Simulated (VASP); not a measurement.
# LiBH4 (Pnma) in VASP: single point with r2SCAN

Aim: the single point of LiBH4 with r2SCAN.

All numbers are computed with VASP 6.6.1; they aren't measurements. Logs are shortened: lines on timing, memory, paths and dates and some standing lists are left out, and cuts for length are marked.

**1. Starting point**

It takes space group Pnma (No. 62, orthorhombic). The conventional cell has a = 8.700 Å, b = 4.357 Å, c = 5.447 Å, α = 90.00°, β = 90.00°, γ = 90.00°. Li (site symmetry m) is surrounded by 6 H at 1.94 to 2.09 Å. Around B (site symmetry m) lie 4 H at 1.22 Å. Around H (site symmetry 1) lie 1 B at 1.22 Å. Around H (site symmetry m) lie 1 B at 1.22 Å. Around H (site symmetry m) lie 1 B at 1.22 Å.

The cell comes from a database or a generator and needn't be the stable form of this composition.

**2. Single point, r2SCAN**

Input file POSCAR:

```
LiBH4
1.0
    8.6996575807      0.0000000000      0.0000000000
    0.0000000000      4.3568218981      0.0000000000
    0.0000000000      0.0000000000      5.4471991509
Li B H
4 4 16
Direct
    0.8579726054      0.7500000000      0.9240427811
    0.3579726054      0.7500000000      0.5759572189
    0.1420273946      0.2500000000      0.0759572189
    0.6420273946      0.2500000000      0.4240427811
    0.3704663244      0.2500000000      0.3323963844
    0.8704663244      0.2500000000      0.1676036156
    0.6295336756      0.7500000000      0.6676036156
    0.1295336756      0.7500000000      0.8323963844
    0.2916771092      0.4778527926      0.2987874107
    0.7916771092      0.0221472074      0.2012125893
    0.7083228908      0.9778527926      0.7012125893
    0.2083228908      0.5221472074      0.7987874107
    0.7083228908      0.5221472074      0.7012125893
    0.2083228908      0.9778527926      0.7987874107
    0.2916771092      0.0221472074      0.2987874107
    0.7916771092      0.4778527926      0.2012125893
    0.4761075860      0.2500000000      0.1859699712
    0.9761075860      0.2500000000      0.3140300288
    0.5238924140      0.7500000000      0.8140300288
    0.0238924140      0.7500000000      0.6859699712
    0.4147058332      0.2500000000      0.5454637112
    0.9147058332      0.2500000000      0.9545362888
    0.5852941668      0.7500000000      0.4545362888
    0.0852941668      0.7500000000      0.0454637112
```

Input file INCAR.step1:

```
PREC = Accurate
ENCUT = 520
ISMEAR = 0
SIGMA = 0.02
LREAL = Auto
LASPH = T
NELM = 100
NBANDS = 38
GGA = PE
ALGO = Normal
EDIFF = 1E-4
LWAVE = T
LCHARG = F
```

Input file INCAR.step2:

```
PREC = Accurate
ENCUT = 520
EDIFF = 1E-6
ISMEAR = 0
SIGMA = 0.02
LREAL = Auto
LASPH = T
NELM = 100
ALGO = Normal
ISIF = 2
LWAVE = F
LCHARG = T
METAGGA = R2SCAN
LMIXTAU = T
LELF = T
LVHAR = T
NBANDS = 38
ISTART = 1
```

Input file KPOINTS:

```
Automatic mesh
0
Gamma
  4 6 4
```

Potentials or basis: VASP PAW PBE potentials, release 64 (Li_sv, B, H).

The run is started by

```bash
> cat potpaw_PBE.64/Li_sv/POTCAR potpaw_PBE.64/B/POTCAR potpaw_PBE.64/H/POTCAR > POTCAR
> cp INCAR.step1 INCAR
> mpirun -np 1 vasp_std > vasp.out
> cp INCAR.step2 INCAR
> mpirun -np 1 vasp_std > vasp.out
```

OUTCAR:

```text
PREC = Accurate
   ENCUT = 520
   EDIFF = 1E-6
   ISMEAR = 0
   LREAL = Auto
   LASPH = T
   NELM = 100
   ISIF = 2
   METAGGA = R2SCAN
   ISTART = 1

 ion  position               nearest neighbor table
   1  0.858  0.750  0.924-
   2  0.358  0.750  0.576-
   3  0.142  0.250  0.076-
   4  0.642  0.250  0.424-
   5  0.370  0.250  0.332-  17 1.22  15 1.22   9 1.22  21 1.22
   6  0.870  0.250  0.168-  18 1.22  16 1.22  10 1.22  22 1.22
   7  0.630  0.750  0.668-  19 1.22  13 1.22  11 1.22  23 1.22
   8  0.130  0.750  0.832-  20 1.22  14 1.22  12 1.22  24 1.22
   9  0.292  0.478  0.299-   5 1.22
  10  0.792  0.022  0.201-   6 1.22
  11  0.708  0.978  0.701-   7 1.22
  12  0.208  0.522  0.799-   8 1.22
  13  0.708  0.522  0.701-   7 1.22
  14  0.208  0.978  0.799-   8 1.22
[... 8 lines left out ...]
  23  0.585  0.750  0.455-   7 1.22
  24  0.085  0.750  0.045-   8 1.22

  LATTYP: Found a simple orthorhombic cell.
 ALAT       =     4.3568218981
 B/A-ratio  =     1.2502689525
 C/A-ratio  =     1.9967898124

  Lattice vectors:

 A1 = (   0.0000000000,   4.3568218981,   0.0000000000)
 A2 = (   0.0000000000,   0.0000000000,   5.4471991509)
 A3 = (   8.6996575807,   0.0000000000,   0.0000000000)

Analysis of symmetry for initial positions (statically):
=====================================================================
 Subroutine PRICEL returns:
 Original cell was already a primitive cell.

 Routine SETGRP: Setting up the symmetry group for a
 simple orthorhombic supercell.

 Subroutine GETGRP returns: Found  8 space group operations
 (whereof  2 operations were pure point group operations)
 out of a pool of  8 trial point group operations.

The static configuration has the point symmetry S_2 .
 The point group associated with its full space group is D_2h.

Analysis of symmetry for dynamics (positions and initial velocities):
=====================================================================
 Subroutine PRICEL returns:
 Original cell was already a primitive cell.

 Routine SETGRP: Setting up the symmetry group for a
 simple orthorhombic supercell.

 Subroutine GETGRP returns: Found  8 space group operations
 (whereof  2 operations were pure point group operations)
[... 148 lines left out ...]
   LREAL  =      T    real-space projection
   EDIFFG = 0.1E-04   stopping-criterion for IOM
   NSW    =      0    number of steps for IOM
   IBRION =     -1    ionic relax: 0-MD 1-quasi-New 2-CG
   NFREE  =      0    steps in history (QN), initial steepest desc. (CG)
   ISIF   =      2    stress and relaxation
   ISYM   =      2    0-nonsym 1-usesym 2-fastsym
   POTIM  = 0.5000    time-step for ionic-motion
   TEBEG  =    0.0;   TEEND  =   0.0 temperature during run
   PSTRESS=    0.0 pullay stress
   NELECT =      40.0000    total number of electrons
   NUPDOWN=      -1.0000    fix difference up-down
   EMIN   =  10.00;   EMAX   =-10.00  energy-range for DOS
   EFERMI =   0.00;   METHOD = LEGACY
   ISMEAR =     0;   SIGMA  =   0.02  broadening in eV -4-tet -1-fermi 0-gaus
   EFERMI_NEDOS =   21; number of points for ismear=-14 and -15
   IALGO  =     38    algorithm
   IMIX   =      4    mixing-type and parameters
     AMIX     =   0.40;   BMIX     =  1.00
     AMIX_MAG =   1.60;   BMIX_MAG =  1.00
  volume/ion in A,a.u.               =       8.60        58.05
  Fermi-wavevector in a.u.,A,eV,Ry     =   0.947283  1.790105 12.209122  0.897345
  Thomas-Fermi vector in A             =   2.075362
   LORBIT       =      0    0 simple, 1 ext, 2 COOP (PROOUT), +10 PAW based schemes
   METAGGA = R2SCAN    functional components
   LHFCALC =     F    Hartree Fock is set to
   AEXX    =    0.0000 exact exchange contribution
   IVDW    =     0    specifies the selected vdW correction
   LEPSILON=     F    determine dielectric tensor
   LRPA    =     F    only Hartree local field effects (RPA)
 non-spin polarized calculation
 Gauss-broadening in eV      SIGMA  =   0.02
  energy-cutoff  :      520.00
  volume of cell :      206.46
 maximum number of plane-waves:      5584
 NGX is ok and might be reduce to    70
   NGX = 33   NGY = 17   NGZ = 21

 number of electron      40.0000035 magnetization

 Free energy of the ion-electron system (eV)
  ---------------------------------------------------
  ext. energy  EPLUGINS =         0.00000000
  ---------------------------------------------------
  free energy    TOTEN  =      -103.32828367 eV

  energy without entropy =     -103.32828367  energy(sigma->0) =     -103.32828367

 E-fermi :  -3.5453     XC(G=0):  -7.8475

 val. band max:       -3.7211510026   @ k =   0.0000   0.0000   0.0000
 cond. band min:       2.9279888011   @ k =   0.0000   0.0000   0.0000
 fundamental gap:      6.6491398037
 Fermi energy:        -3.5452763700

 k-point     1 :       0.0000    0.0000    0.0000
  band No.  band energies     occupation
      1     -48.0665      2.00000
      2     -48.0656      2.00000
      3     -48.0645      2.00000
      4     -48.0637      2.00000
      5     -11.0606      2.00000
      6     -10.3219      2.00000
[... 829 lines left out ...]
     31       7.1634      0.00000
     32       7.1634      0.00000

 [... further k-points ...]

 [bands above 32 left out]

------------------------ aborting loop because EDIFF is reached ----------------------------------------

  FORCE on cell =-STRESS in cart. coord.  units (eV):
  Direction    XX          YY          ZZ          XY          YZ          ZX
  --------------------------------------------------------------------------------------
  -------------------------------------------------------------------------------------
  Total       -0.5474128     -0.4184761     -0.3702844      0.0000000      0.0000000      0.0000000
  in kB       -4.2479591     -3.2474018     -2.8734311      0.0000000      0.0000000      0.0000000
  external PRESSURE =      -3.4562640 kB  Pullay stress =       0.0000000 kB

 VOLUME and BASIS-vectors are now :
 -----------------------------------------------------------------------------
  energy-cutoff  :      520.00
  volume of cell :      206.46
      direct lattice vectors                 reciprocal lattice vectors
     8.699657581  0.000000000  0.000000000     0.114947053  0.000000000  0.000000000
     0.000000000  4.356821898  0.000000000     0.000000000  0.229525104  0.000000000
     0.000000000  0.000000000  5.447199151     0.000000000  0.000000000  0.183580584

 POSITION                                       TOTAL-FORCE (eV/Angst)
 -----------------------------------------------------------------------------------
      7.46407      3.26762      5.03345         0.008035      0.000000      0.049343
      3.11424      3.26762      3.13735         0.008035      0.000000     -0.049343
      1.23559      1.08921      0.41375        -0.008035      0.000000     -0.049343
      5.58542      1.08921      2.30985        -0.008035      0.000000      0.049343
      3.22293      1.08921      1.81063         0.013363      0.000000      0.004070
      7.57276      1.08921      0.91297         0.013363      0.000000     -0.004070
[... 16 lines left out ...]
      5.09186      3.26762      2.47595        -0.007458      0.000000     -0.009545
      0.74203      3.26762      0.24765        -0.007458      0.000000      0.009545
 -----------------------------------------------------------------------------------
    total drift:                                0.000000     -0.000000     -0.000000

  FREE ENERGIE OF THE ION-ELECTRON SYSTEM (eV)
  ---------------------------------------------------
  free  energy   TOTEN  =      -103.3282836727 eV

  energy  without entropy=     -103.3282836727  energy(sigma->0) =     -103.32828367
```

OSZICAR.step1:

```text
N       E                     dE             d eps       ncg     rms          rms(c)
DAV:   1     0.147922993103E+03    0.14792E+03   -0.15860E+04  2736   0.970E+02
DAV:   2    -0.798492104735E+02   -0.22777E+03   -0.21556E+03  3108   0.235E+02
DAV:   3    -0.104549372025E+03   -0.24700E+02   -0.24539E+02  4066   0.617E+01
DAV:   4    -0.107095570683E+03   -0.25462E+01   -0.25195E+01  4688   0.186E+01
DAV:   5    -0.107376047067E+03   -0.28048E+00   -0.28041E+00  3988   0.413E+00    0.153E+01
DAV:   6    -0.984857223513E+02    0.88903E+01   -0.95695E+00  3126   0.105E+01    0.784E+00
DAV:   7    -0.967194563222E+02    0.17663E+01   -0.46675E+00  3430   0.688E+00    0.276E+00
DAV:   8    -0.967073918361E+02    0.12064E-01   -0.95972E-01  3780   0.339E+00    0.628E-01
DAV:   9    -0.967008222708E+02    0.65696E-02   -0.50949E-02  3698   0.830E-01    0.385E-01
DAV:  10    -0.967092567637E+02   -0.84345E-02   -0.15977E-02  3040   0.498E-01    0.867E-02
DAV:  11    -0.967095668392E+02   -0.31008E-03   -0.10320E-03  4020   0.135E-01    0.621E-02
DAV:  12    -0.967096309331E+02   -0.64094E-04   -0.49603E-05  2766   0.359E-02
   1 F= -.96709631E+02 E0= -.96709631E+02  d E =-.130141E-53
```

Run time: 8 min. Hardware: 1 thread of Intel Xeon 6975P-C (Granite Rapids), shared host; peak memory 0.41 GiB.

Results:

```yaml
Free_energy: -103.3283 eV
Largest_force: 0.050 eV/Å
Band_gap_on_the_k_mesh: 6.65 eV, direct
```

Forces in eV/Å, atoms in the order of the input:
```
Li   0.008  0.000  0.049
Li   0.008  0.000 -0.049
Li  -0.008  0.000 -0.049
Li  -0.008  0.000  0.049
B    0.013  0.000  0.004
B    0.013  0.000 -0.004
B   -0.013  0.000 -0.004
B   -0.013  0.000  0.004
H   -0.016  0.017 -0.005
H   -0.016 -0.017  0.005
H    0.016  0.017  0.005
H    0.016 -0.017 -0.005
H    0.016 -0.017  0.005
H    0.016  0.017 -0.005
H   -0.016 -0.017 -0.005
H   -0.016  0.017  0.005
H    0.011  0.000  0.001
H    0.011  0.000 -0.001
H   -0.011  0.000 -0.001
H   -0.011  0.000  0.001
H    0.007  0.000  0.010
H    0.007  0.000 -0.010
H   -0.007  0.000 -0.010
H   -0.007  0.000  0.010
```

Caveat: the cutoff is under 1.25 times the usual one of these potentials, so pressure, stress and relaxed cells hold a basis-set (Pulay) error; the PAW data sets were made with another functional, which shifts forces and pressure a little.
